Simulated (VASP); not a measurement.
## SrGa: single point with PBEsol

Crystal: SrGa.

```
CELL_PARAMETERS angstrom
0.00000 3.07438 3.07438
3.07438 0.00000 3.07438
3.07438 3.07438 0.00000
ATOMIC_POSITIONS crystal
Sr 0.50000 0.50000 0.50000
Ga 0.00000 0.00000 0.00000
```

The cell comes from a database or a generator and needn't be the stable form of this composition.

The cell isn't the ideal one: Mg replaced by Sr, lengths x 1.123, strained and moved within the space group.

```json
{
 "Program": "VASP 6.6.1",
 "Task": "single point",
 "Functional": "PBEsol",
 "Potentials or basis": "VASP PAW PBE potentials, release 64 (Sr_sv, Ga_d)",
 "Cutoff": "520 eV",
 "k mesh": "6 × 6 × 6",
 "Occupations": "gaussian, width 0.1 eV",
 "Spin": "no spin polarisation"
}
```

```
Pressure               : 5.4 GPa
Band gap on the k mesh : none (metal or under the smearing width)
```

Levels at points of the mesh, in eV from the Fermi level:
```
           k point  band 8  band 9  band 10  band 11  band 12  band 13  band 14  band 15
(0.00, 0.00, 0.00)  -14.83  -14.83    -7.22     2.73     2.73     2.73     3.01     3.01
(0.50, 0.00, 0.00)  -14.79  -14.79    -5.20    -2.55     0.21     0.21     4.51     5.30
(0.50, 0.50, 0.00)  -14.81  -14.81    -5.79    -0.93     0.72     1.48     1.48     5.05
```

Run time: 7.7 s on 1 thread of Intel(R) Xeon(R) 6975P-C (Granite Rapids) (shared host), peak memory 0.17 GiB.

Caveat: the PAW data sets were made with another functional, which shifts forces and pressure a little.
